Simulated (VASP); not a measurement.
# Li9Nb8O24 (a cell with a defect) in VASP: notebook, part 2 of 3

VASP 6.6.1. The steps go on from the part before.

## 3. Single point, PBE

INCAR reads:

```
PREC = Accurate
ENCUT = 520
EDIFF = 1E-7
ISMEAR = -1
SIGMA = 0.01
LREAL = Auto
LASPH = True
NELM = 100
ALGO = Normal
ISIF = 2
LWAVE = False
LCHARG = False
GGA = PE
NBANDS = 164
NELECT = 274.0
```

KPOINTS reads:

```
Automatic mesh
0
Gamma
  1 1 1
  0.25 0.25 0.25
```

POSCAR reads:

```
Li9Nb8O24
1.0
    2.5949501400      1.4981951600      4.6722232500
   -5.1899002700      2.9963903200      9.3444465000
    0.0000000000     -5.9927806400      9.3444465000
Li Nb O
9 8 24
Direct
    0.7350457215      0.3668448545      0.3645311434
    0.1807926153      0.0921921188      0.0960796441
    0.7263640699      0.3580083519      0.8633710700
    0.2199252811      0.1103614221      0.6106981071
    0.7232078386      0.8623644876      0.3605820464
    0.2196975546      0.6101381885      0.1118300480
    0.7177033226      0.8618494359      0.8619697144
    0.2234695845      0.6089161365      0.6091050922
    1.3426388194      0.1682382321      0.1659270315
    0.9935362899      0.5037212294      0.5025565612
    0.5164218459      0.2567168577      0.2585276914
    1.0074631743      0.5036141067      0.9977799732
    0.4970110014      0.2509311965      0.7504970802
    1.0076555353      0.9970713438      0.5039653026
    0.4978701654      0.7498152971      0.2515488728
    0.9955589510      0.9983286611      0.9969192137
    0.5052755628      0.7494913597      0.7498580450
    0.2850517994      0.3203740304      0.4482165022
    0.6463144794      0.4485047785      0.1411699372
    0.9224618686      0.1393759544      0.3115934133
    0.3932659623      0.0770238192      0.3851573137
    0.7671198205      0.1893227928      0.0786633959
    0.1641968034      0.3835039401      0.1930133244
    0.2763404072      0.3138142816      0.9560933988
    0.6424536088      0.4436023017      0.6413055538
    0.8890127297      0.1384823858      0.8190274646
    0.3786223220      0.0721818829      0.8893566730
    0.7739023668      0.1945298828      0.5731528518
    0.1394938430      0.3915777865      0.6972793191
    0.2822389180      0.8216701825      0.4437843298
    0.6197336064      0.9556651053      0.1378822155
    0.8901936447      0.6388320311      0.3220921780
    0.3905955011      0.5714306019      0.3907773303
    0.7863989759      0.6926704039      0.0729619347
    0.1429449515      0.8850446349      0.1929073029
    0.2767179865      0.8190156225      0.9439340970
    0.6480263995      0.9445884704      0.6369270047
    0.8935666723      0.6389448958      0.8206041832
    0.3953275736      0.5704580457      0.8867487978
    0.7820920025      0.6942862422      0.5702485211
    0.1480658730      0.8907469848      0.6917442575
```

Potentials or basis: VASP PAW PBE potentials, release 64 (Li_sv, Nb_sv, O).

On the command line:

```sh
cat potpaw_PBE.64/Li_sv/POTCAR potpaw_PBE.64/Nb_sv/POTCAR potpaw_PBE.64/O/POTCAR > POTCAR
mpirun -np 1 vasp_std > vasp.out
```

OUTCAR:

```text
PREC = Accurate
   ENCUT = 520
   EDIFF = 1E-7
   ISMEAR = -1
   LREAL = Auto
   LASPH = True
   NELM = 100
   ISIF = 2
   GGA = PE
   NELECT = 274.0

 ion  position               nearest neighbor table
   1  0.735  0.367  0.365-  33 2.03  28 2.04  23 2.08
   2  0.181  0.092  0.096-  22 1.99  27 2.00  35 2.00   9 2.12  20 2.18  31 2.18  24 2.23  16 2.67

   3  0.726  0.358  0.863-  29 2.06  39 2.07  22 2.09
   4  0.220  0.110  0.611-  26 2.05  18 2.07  37 2.09  41 2.27
   5  0.723  0.862  0.361-  35 2.05  40 2.07  21 2.09
   6  0.220  0.610  0.112-  36 2.06  32 2.07  19 2.09  34 2.25
   7  0.718  0.862  0.862-  27 2.07  34 2.10  41 2.12
   8  0.223  0.609  0.609-  25 2.07  38 2.08  30 2.09  33 2.25  29 2.26  40 2.28
   9  0.343  0.168  0.166-  20 2.04  24 2.06  31 2.06  22 2.08   2 2.12  23 2.14  21 2.17  11 2.50

  10  0.994  0.504  0.503-  32 1.88  25 1.88  18 1.92  40 2.10  29 2.16  33 2.17
  11  0.516  0.257  0.259-  23 1.92  21 1.93  22 1.97  18 2.05  19 2.07  20 2.11   9 2.50
  12  0.007  0.504  0.998-  38 1.88  19 1.90  24 1.91  39 2.12  34 2.13  23 2.19
[... 276 lines left out ...]

 k-point     1 :       0.2500    0.2500    0.2500
  band No.  band energies     occupation
      1     -50.8583      2.00000
      2     -50.8447      2.00000
      3     -50.8253      2.00000
      4     -50.8209      2.00000
      5     -50.8005      2.00000
      6     -50.7724      2.00000
[... 141 lines left out ...]
    148       7.9139      0.00000
    149       7.9425      0.00000
 [bands above 149 left out]

------------------------ aborting loop because EDIFF is reached ----------------------------------------

  FORCE on cell =-STRESS in cart. coord.  units (eV):
  Direction    XX          YY          ZZ          XY          YZ          ZX
  --------------------------------------------------------------------------------------
  -------------------------------------------------------------------------------------
  Total      -11.4404508    -11.4078369     -5.8472211     -0.2178413      0.0623297      0.1780634
  in kB      -42.0456902    -41.9258283    -21.4895768     -0.8006055      0.2290727      0.6544148
  external PRESSURE =     -35.1536984 kB  Pullay stress =       0.0000000 kB

 VOLUME and BASIS-vectors are now :
 -----------------------------------------------------------------------------
  energy-cutoff  :      520.00
  volume of cell :      435.95
      direct lattice vectors                 reciprocal lattice vectors
     2.594950140  1.498195160  4.672223250     0.192681930  0.111244964  0.071343623
    -5.189900270  2.996390320  9.344446500    -0.096340965  0.055622482  0.035671811
     0.000000000 -5.992780640  9.344446500     0.000000000 -0.111244964  0.035671811

 POSITION                                       TOTAL-FORCE (eV/Angst)
 -----------------------------------------------------------------------------------
      0.00352      0.01590     10.26860        -0.000661      0.001370     -0.009648
     -0.00932     -0.02868      2.60400         0.010226     -0.005081      0.011877
      0.02685     -3.01303     14.80685        -0.000735      0.000264     -0.004954
     -0.00207     -2.99960      7.76544        -0.000666     -0.001151     -0.000838
     -2.59890      1.50660     14.80675        -0.000001      0.000675     -0.009551
     -2.59645      1.48719      7.77287         0.000265      0.000216     -0.003355
[... 33 lines left out ...]
     -1.57379     -0.16530     15.47049         0.010101     -0.007163     -0.008774
     -4.23866     -1.25461     15.47930         0.005533      0.008205     -0.008198
 -----------------------------------------------------------------------------------
    total drift:                               -0.012892      0.000260     -0.005042

  FREE ENERGIE OF THE ION-ELECTRON SYSTEM (eV)
  ---------------------------------------------------
  free  energy   TOTEN  =      -329.3736942646 eV

  energy  without entropy=     -329.3736942646  energy(sigma->0) =     -329.37369426
```

OSZICAR:

```text
N       E                     dE             d eps       ncg     rms          rms(c)
DAV:   1     0.339099117012E+04    0.33910E+04   -0.14539E+05   328   0.178E+03
DAV:   2     0.110120801803E+01   -0.33899E+04   -0.32413E+04   392   0.648E+02
DAV:   3    -0.369691374083E+03   -0.37079E+03   -0.36760E+03   496   0.197E+02
DAV:   4    -0.398752176170E+03   -0.29061E+02   -0.28988E+02   568   0.502E+01
DAV:   5    -0.401910443647E+03   -0.31583E+01   -0.31565E+01   560   0.118E+01    0.538E+01
DAV:   6    -0.328980690426E+03    0.72930E+02   -0.37424E+02   424   0.588E+01    0.201E+01
DAV:   7    -0.329142830893E+03   -0.16214E+00   -0.37603E+01   512   0.194E+01    0.943E+00
DAV:   8    -0.329327478877E+03   -0.18465E+00   -0.41667E+00   552   0.603E+00    0.464E+00
DAV:   9    -0.329400658267E+03   -0.73179E-01   -0.11305E+00   456   0.359E+00    0.182E+00
DAV:  10    -0.329368625014E+03    0.32033E-01   -0.23717E-01   456   0.201E+00    0.384E-01
DAV:  11    -0.329372432089E+03   -0.38071E-02   -0.41450E-02   496   0.623E-01    0.285E-01
DAV:  12    -0.329373325717E+03   -0.89363E-03   -0.55944E-03   544   0.235E-01    0.119E-01
DAV:  13    -0.329373651798E+03   -0.32608E-03   -0.73222E-04   448   0.892E-02    0.335E-02
DAV:  14    -0.329373699911E+03   -0.48113E-04   -0.21252E-04   496   0.488E-02    0.262E-02
DAV:  15    -0.329373693455E+03    0.64558E-05   -0.39020E-05   520   0.211E-02    0.125E-02
DAV:  16    -0.329373694779E+03   -0.13242E-05   -0.62927E-06   496   0.799E-03    0.933E-03
DAV:  17    -0.329373694177E+03    0.60248E-06   -0.45958E-06   400   0.650E-03    0.266E-03
DAV:  18    -0.329373694265E+03   -0.87795E-07   -0.86833E-07   376   0.295E-03
   1 F= -.32937369E+03 E0= -.32937369E+03  d E =-.151636E-13
```

stdout:

```text
POSCAR found type information on POSCAR LiNbO
 POSCAR found :  3 types and      41 ions
 scaLAPACK will be used
 LDA part: xc-table for (Slater+PW92), standard interpolation
 POSCAR, INCAR and KPOINTS ok, starting setup
 FFT: planning ... GRIDC
 FFT: planning ... GRID_SOFT
 FFT: planning ... GRID
 WAVECAR not read
 entering main loop
 the old and the new charge density differ
 old charge density:   275.00000 new  274.00000
    0.538E+01
```

Wall time 3 min (1 thread of Intel Xeon 6975P-C (Granite Rapids), shared host); peak memory 0.63 GiB.

What came out:

```
Free energy   : -329.3737 eV
Largest force : 0.049 eV/Å
```

Forces on the atoms (eV/Å):
```
Li  -0.001  0.001 -0.010
Li   0.010 -0.005  0.012
Li  -0.001  0.000 -0.005
Li  -0.001 -0.001 -0.001
Li   0.000  0.001 -0.010
Li   0.000  0.000 -0.003
Li   0.005  0.002 -0.007
Li  -0.003 -0.001  0.000
Li  -0.006 -0.001  0.011
Nb   0.005 -0.015  0.021
Nb   0.008  0.010  0.025
Nb   0.000 -0.002  0.028
Nb   0.012 -0.010  0.034
Nb   0.002  0.009  0.032
Nb  -0.002  0.003  0.035
Nb   0.001 -0.002  0.021
Nb  -0.005  0.006  0.048
O   -0.004  0.012 -0.010
O    0.013 -0.004 -0.013
O   -0.010 -0.007 -0.018
O   -0.013 -0.002 -0.006
O   -0.004 -0.016  0.000
O    0.007  0.006  0.003
O   -0.003  0.009 -0.015
O    0.008  0.005 -0.007
O   -0.012 -0.002 -0.018
O   -0.015  0.008 -0.003
O    0.008 -0.009 -0.006
O   -0.004  0.016 -0.007
O   -0.007  0.007 -0.010
O    0.011 -0.007 -0.018
O   -0.013 -0.001 -0.013
O   -0.007 -0.005 -0.002
O    0.008 -0.007 -0.008
O    0.003  0.009 -0.003
O    0.004  0.013 -0.018
O    0.010 -0.012 -0.015
O   -0.009 -0.003 -0.015
O   -0.013 -0.007 -0.012
O    0.010 -0.007 -0.009
O    0.006  0.008 -0.008
```

Levels at points of the mesh, in eV from the Fermi level:
```
           k point  band 133  band 134  band 135  band 136  band 137  band 138  band 139  band 140  band 141  band 142
(0.25, 0.25, 0.25)     -0.49     -0.44     -0.39     -0.35     -0.31      3.25      3.34      3.40      3.43      3.50
```

Caveat: the k points lie up to 1.14 Å⁻¹ apart; the cell carries a net charge on a neutralising background, which shifts energy and pressure; the cell is charged against a uniform background, so pressure and absolute levels hang on convention; the cutoff is under 1.25 times the usual one of these potentials, so pressure, stress and relaxed cells hold a basis-set (Pulay) error.

## 4. Single point, PBE

INCAR reads:

```
PREC = Accurate
ENCUT = 520
EDIFF = 1E-7
ISMEAR = -1
SIGMA = 0.01
LREAL = Auto
LASPH = T
NELM = 100
ALGO = Normal
ISIF = 2
LWAVE = F
LCHARG = T
GGA = PE
LELF = T
LVHAR = T
NELECT = 274.0
NBANDS = 164
```

KPOINTS is that of step 3.

POSCAR reads:

```
Li9Nb8O24
1.0
    2.5949501400      1.4981951600      4.6722232500
   -5.1899002700      2.9963903200      9.3444465000
    0.0000000000     -5.9927806400      9.3444465000
Li Nb O
9 8 24
Direct
    0.6804344158      0.3463198306      0.3416699291
    0.2173643460      0.1117095917      0.1119998863
    0.7191641762      0.3617254826      0.8602617603
    0.2255403257      0.1130166033      0.6082806128
    0.7191699734      0.8605279467      0.3608370993
    0.2220952956      0.6104108082      0.1123560454
    0.7229574635      0.8590902212      0.8591323969
    0.2346662462      0.6142226329      0.6169549343
    0.8419346313      0.4158148090      0.4186086575
    1.0165246414      0.5082594315      0.5067727522
    0.4948296294      0.2467022774      0.2483769657
    0.9971693682      0.5015246260      0.9998458505
    0.5070859596      0.2476580888      0.7537808075
    0.9959957369      1.0005597423      0.5010302728
    0.5073433185      0.7539479396      0.2471860229
    1.0050276816      0.9995998869      0.9996454723
    0.4928401666      0.7523916561      0.7537470665
    0.2664835380      0.3286570850      0.4394025767
    0.6422529479      0.4429486613      0.1350902674
    0.8779642714      0.1395474810      0.3222938831
    0.3888587322      0.0687993994      0.3885890816
    0.7765985314      0.1938192288      0.0690873314
    0.1190279409      0.3876482143      0.2058028678
    0.2857497688      0.3228394218      0.9428212341
    0.6638311031      0.4430053555      0.6335949424
    0.8947936459      0.1366927802      0.8206568417
    0.3932019246      0.0704667470      0.8890632611
    0.7764050771      0.2058183025      0.5640328757
    0.1460733528      0.3911198600      0.6985672268
    0.2732033977      0.8232364733      0.4445713881
    0.6473373143      0.9417547159      0.1408033093
    0.8925731203      0.6350713062      0.3272175908
    0.4220418643      0.5614563755      0.3894521871
    0.7819306953      0.6936528603      0.0718468646
    0.1475907725      0.8867212194      0.1946967075
    0.2815702645      0.8201018470      0.9443905564
    0.6387665639      0.9472606657      0.6417354304
    0.8905288326      0.6408631661      0.8214290610
    0.3900074162      0.5717506397      0.8891058468
    0.7848145583      0.6981619028      0.5704944241
    0.1418824355      0.8910629502      0.6937954560
```

On the command line:

```sh
cat potpaw_PBE.64/Li_sv/POTCAR potpaw_PBE.64/Nb_sv/POTCAR potpaw_PBE.64/O/POTCAR > POTCAR
mpirun -np 1 vasp_std > vasp.out
```

Run time: 3.2 min. Hardware: 1 thread of Intel Xeon 6975P-C (Granite Rapids), shared host; peak memory 0.63 GiB.

Results (log left out):

```yaml
Free_energy: -329.3734 eV
Largest_force: 0.054 eV/Å
```

Forces in eV/Å, atoms in the order of the input:
```
Li   0.000  0.008  0.023
Li  -0.002  0.006 -0.007
Li   0.002  0.001 -0.003
Li  -0.004  0.002 -0.004
Li   0.004  0.004 -0.003
Li   0.004  0.001 -0.005
Li   0.002 -0.002 -0.005
Li  -0.004  0.003 -0.005
Li  -0.005 -0.004  0.000
Nb  -0.008  0.005  0.016
Nb  -0.006  0.021  0.049
Nb   0.007 -0.006  0.035
Nb   0.000 -0.004  0.040
Nb   0.002  0.015  0.039
Nb   0.012 -0.014  0.021
Nb  -0.004 -0.010  0.049
Nb   0.017  0.003  0.045
O   -0.001  0.007 -0.007
O    0.008 -0.002 -0.015
O    0.003 -0.017 -0.020
O   -0.007 -0.022 -0.024
O    0.008 -0.009 -0.023
O    0.003  0.009 -0.009
O    0.002  0.014 -0.010
O    0.015 -0.007 -0.003
O   -0.007 -0.010 -0.012
O   -0.007 -0.004 -0.017
O    0.002 -0.010 -0.015
O    0.001  0.012 -0.016
O   -0.001  0.009 -0.008
O    0.016  0.006 -0.002
O   -0.008 -0.009  0.000
O   -0.014 -0.001 -0.009
O    0.003 -0.007 -0.009
O   -0.008  0.016 -0.011
O   -0.002  0.013 -0.010
O    0.010 -0.012 -0.015
O   -0.020 -0.004 -0.021
O   -0.017  0.005 -0.007
O    0.007 -0.013 -0.015
O   -0.001  0.008 -0.008
```

Levels at points of the mesh, in eV from the Fermi level:
```tsv
k point	band 135	band 136	band 137	band 138	band 139	band 140
(0.25, 0.25, 0.25)	-0.36	-0.31	-0.27	3.29	3.38	3.44
```

Caveat: the k points lie up to 1.14 Å⁻¹ apart; the cell carries a net charge on a neutralising background, which shifts energy and pressure; the cell is charged against a uniform background, so pressure and absolute levels hang on convention; the cutoff is under 1.25 times the usual one of these potentials, so pressure, stress and relaxed cells hold a basis-set (Pulay) error.

(Continued in part 3 of 3.)
